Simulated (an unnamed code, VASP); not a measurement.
# Cross-check of HfB2 between VASP and the unnamed code, part 2 of 2

Aim: how closely do two programs agree when they are given the same cell, functional and k mesh?

VASP 6.6.1 and the unnamed code.

So far. Step 3 (VASP: band structure, PBE, spin-orbit coupling): The run ends at a pressure of 1.00 GPa.

**5. VASP: single point, PBE, spin-orbit coupling**

Level of this step: PBE, spin-orbit coupling; plane waves and PAW (Hf_pv, B) (VASP).

With cell and atoms fixed, the geometry can't cause a difference; cores, projectors, grids and the points listed under the comparison can.

The input, INCAR:

```
SYSTEM = HfB2
PREC = Accurate
ENCUT = 420
EDIFF = 1E-06
NELM = 100
ISMEAR = -5
SIGMA = 0.05
LREAL = .FALSE.
ALGO = Normal
GGA = PE
LNONCOLLINEAR = .TRUE.
MAGMOM = 0 0 0 0 0 0 0 0 0
NBANDS = 28
GGA_COMPAT = .FALSE.
LASPH = .TRUE.
LSORBIT = .TRUE.
LMAXMIX = 4
LORBIT = 11
LWAVE = .FALSE.
LCHARG = .FALSE.
KPAR = 4
NEDOS = 2001
```

The input, POSCAR:

```
HfB2
1.0
    3.1400000000      0.0000000000      0.0000000000
   -1.5700000000      2.7193197679      0.0000000000
    0.0000000000      0.0000000000      3.4800000000
Hf B
1 2
Direct
    0.0000000000      0.0000000000      0.0000000000
    0.3333333333      0.6666666667      0.5000000000
    0.6666666667      0.3333333333      0.5000000000
```

The input, KPOINTS:

```
Automatic mesh
0
Gamma
10 10 8
0 0 0
```

PAW data sets: Hf_pv and B (PBE family, release 64).

Launch:

```console
$ mpirun -np 4 vasp_ncl
```

Numbers of over 12 decimals in the logs are rounded to 6 here.

Output:

```text
[... set-up lines as in an earlier step ...]
 entering main loop
       N       E                     dE             d eps       ncg     rms          rms(c)
DAV:   1     0.397763045221E+02    0.39776E+02   -0.69448E+03  3928   0.928E+02
DAV:   2    -0.269820225742E+02   -0.66758E+02   -0.62912E+02  4624   0.248E+02
DAV:   3    -0.294272726852E+02   -0.24453E+01   -0.24134E+01  5268   0.361E+01
DAV:   4    -0.294448054797E+02   -0.17533E-01   -0.17464E-01  4916   0.329E+00
[...]
DAV:  12    -0.270560063504E+02   -0.23504E-04   -0.63066E-05  4616   0.580E-02    0.179E-02
DAV:  13    -0.270560017416E+02    0.46088E-05   -0.40000E-06  4580   0.157E-02    0.204E-02
DAV:  14    -0.270560009642E+02    0.77738E-06   -0.37470E-07  2372   0.474E-03
   1 F= -.27056001E+02 E0= -.27056001E+02  d E =0.000000E+00  mag=    -0.0000     0.0000    -0.0000
 -----------------------------------------------------------------------------
|                                                                             |
|           W    W    AA    RRRRR   N    N  II  N    N   GGGG   !!!           |
|           W    W   A  A   R    R  NN   N  II  NN   N  G    G  !!!           |
|           W    W  A    A  R    R  N N  N  II  N N  N  G       !!!           |
|           W WW W  AAAAAA  RRRRR   N  N N  II  N  N N  G  GGG   !            |
|           WW  WW  A    A  R   R   N   NN  II  N   NN  G    G                |
|           W    W  A    A  R    R  N    N  II  N    N   GGGG   !!!           |
|                                                                             |
|     Tetrahedron method does not include variations of the Fermi             |
|     occupations, so forces and stress will be inaccurate. We suggest        |
|     using a different smearing scheme ISMEAR = 1 or 2 for metals in         |
|     relaxations.                                                            |
|                                                                             |
 -----------------------------------------------------------------------------
```

OUTCAR, selected parts (step 5):

```text
  Total        0.1527833      0.1527833      0.2663817      0.0000000      0.0000000     -0.0000000
  in kB        8.2379135      8.2379135     14.3630197      0.0000000      0.0000000     -0.0000000
  external PRESSURE =      10.2796156 kB  Pullay stress =       0.0000000 kB

 POSITION                                       TOTAL-FORCE (eV/Angst)
 -----------------------------------------------------------------------------------
      0.00000      0.00000      0.00000         0.000000     -0.000000      0.000000
     -0.00000      1.81288      1.74000        -0.000000      0.000000      0.000000
      1.57000      0.90644      1.74000         0.000000     -0.000000     -0.000000
 -----------------------------------------------------------------------------------
    total drift:                               -0.000000      0.000000     -0.000000

  FREE ENERGIE OF THE ION-ELECTRON SYSTEM (eV)
  ---------------------------------------------------
  free  energy   TOTEN  =       -27.0560009642 eV

  energy  without entropy=      -27.0560009642  energy(sigma->0) =      -27.05600096

 magnetization (x)
# of ion       s       p       d       tot
------------------------------------------
    1       -0.000  -0.000  -0.000  -0.000
    2       -0.000   0.000   0.000  -0.000
    3       -0.000   0.000   0.000  -0.000
--------------------------------------------------
tot         -0.000  -0.000  -0.000  -0.000

 magnetization (y)
# of ion       s       p       d       tot
------------------------------------------
    1        0.000   0.000   0.000   0.000
    2        0.000   0.000   0.000   0.000
    3        0.000   0.000   0.000   0.000
--------------------------------------------------
tot          0.000   0.000   0.000   0.000

 magnetization (z)
# of ion       s       p       d       tot
------------------------------------------
    1        0.000  -0.000  -0.000   0.000
    2        0.000   0.000   0.000   0.000
    3        0.000   0.000   0.000   0.000
--------------------------------------------------
tot          0.000  -0.000  -0.000   0.000

[... 2 parts as in an earlier step ...]

[... 1 further part left out ...]
[key lines of the parts left out:]
E-fermi :   7.8139
```

The run ends at a pressure of 1.03 GPa.

**6. The unnamed code: single point, PBE, spin-orbit coupling**

The same cell, functional, mesh and smearing now go to the unnamed code, which takes its cutoff from its data sets.

The input, input.yaml:

```yaml
crystal:
  lattice:
    - [3.14, 0.0, 0.0]
    - [-1.57, 2.7193197679, 0.0]
    - [0.0, 0.0, 3.48]
  atoms:
    - { symbol: Hf, position: [0.0, 0.0, 0.0] }
    - { symbol: B, position: [0.3333333333, 0.6666666667, 0.5] }
    - { symbol: B, position: [0.6666666667, 0.3333333333, 0.5] }
hamiltonian:
  xc: pbe
  pseudopotentials: { kind: paw_fr }
magnetization:
  noncollinear: true
  spin_orbit: true
kpoints:
  mp_grid: { grid: [10, 10, 8] }
scf:
  occupations: { method: tetrahedron }
output:
  forces: true
  stress: true
```

Launch:

```console
$ dft run input.yaml --threads 2 --pin off --max-ram 4608MiB --backend cpu --events-out ev --progress --plain --runs-dir out
```

Output:

```text
Warning: output.forces, output.stress, relax.cell or npt_langevin: where a Kohn–Sham band that disperses or a degenerate level is filled in part under the method tetrahedron, the forces or the stress that this run publishes need not agree with its energy (scf.occupations.method in the input reference, under Limitations); prefer a smearing scheme for the forces or the stress
[...]
k-point 1: bands = [... 28 lower, 17.8073, 17.8073, 19.1607, 19.1607, 23.0900, 23.0900, 23.2785, 23.2785, ... 4 higher]
  k-point 2: bands = [... 28 lower, 18.2650, 18.2650, 20.6402, 20.6402, 21.8446, 21.8446, 21.9713, 21.9713, ... 4 higher]
  k-point 69: bands = [... 28 lower, 17.0923, 17.0923, 17.4627, 17.4627, 24.9780, 24.9780, 26.0398, 26.0398, ... 4 higher]
[key lines of the parts left out:]
SCF converged after 8 iterations
Magnetization: |M| = 0.0000 μB,  M = (+0.0000, +0.0000, +0.0000) μB
Free energy (F): -16054.841571 eV
Fermi energy:    20.671714 eV
P = ⅓ Tr σ = 1.0052 GPa (10.052 kbar)
```

Elapsed: 12 s, on 2 threads of Arm Neoverse N1, shared host; peak memory 0.49 GiB.

The run ends at a pressure of 1.01 GPa.

**7. Differences**

The two programs side by side:

```csv
quantity,unnamed code,VASP,difference
pressure (GPa),1.01,1.03,-0.02
```

The unnamed code's pressure holds a Pulay correction of 0.19 GPa; VASP's holds none.

**8. What came out**

* r.m.s. difference of levels near the Fermi level (band structure, PBE, spin-orbit coupling): 26 meV
* difference in pressure (single point, PBE, spin-orbit coupling): -0.023 GPa

In words: The r.m.s. difference of levels near the Fermi level is 26 meV (band structure, PBE, spin-orbit coupling), within the 80 meV picked in this series as the mark of a large difference. 2 further runs on this material are not shown. How closely two codes agree says nothing of how well the functional describes the real material.

[Lines on the potential files, build, host, timing and source positions are cut from VASP's logs without a mark.]

[Logs are printed without paths, hosts, clocks, repeated set-up lines and the standing remarks that a program may print on its own settings, such as how far it seeks lower states.]

[Hosts, paths, dates, database ids (printed as entryN), source tags and the programs' standing remarks are cut or masked in the printed files.]
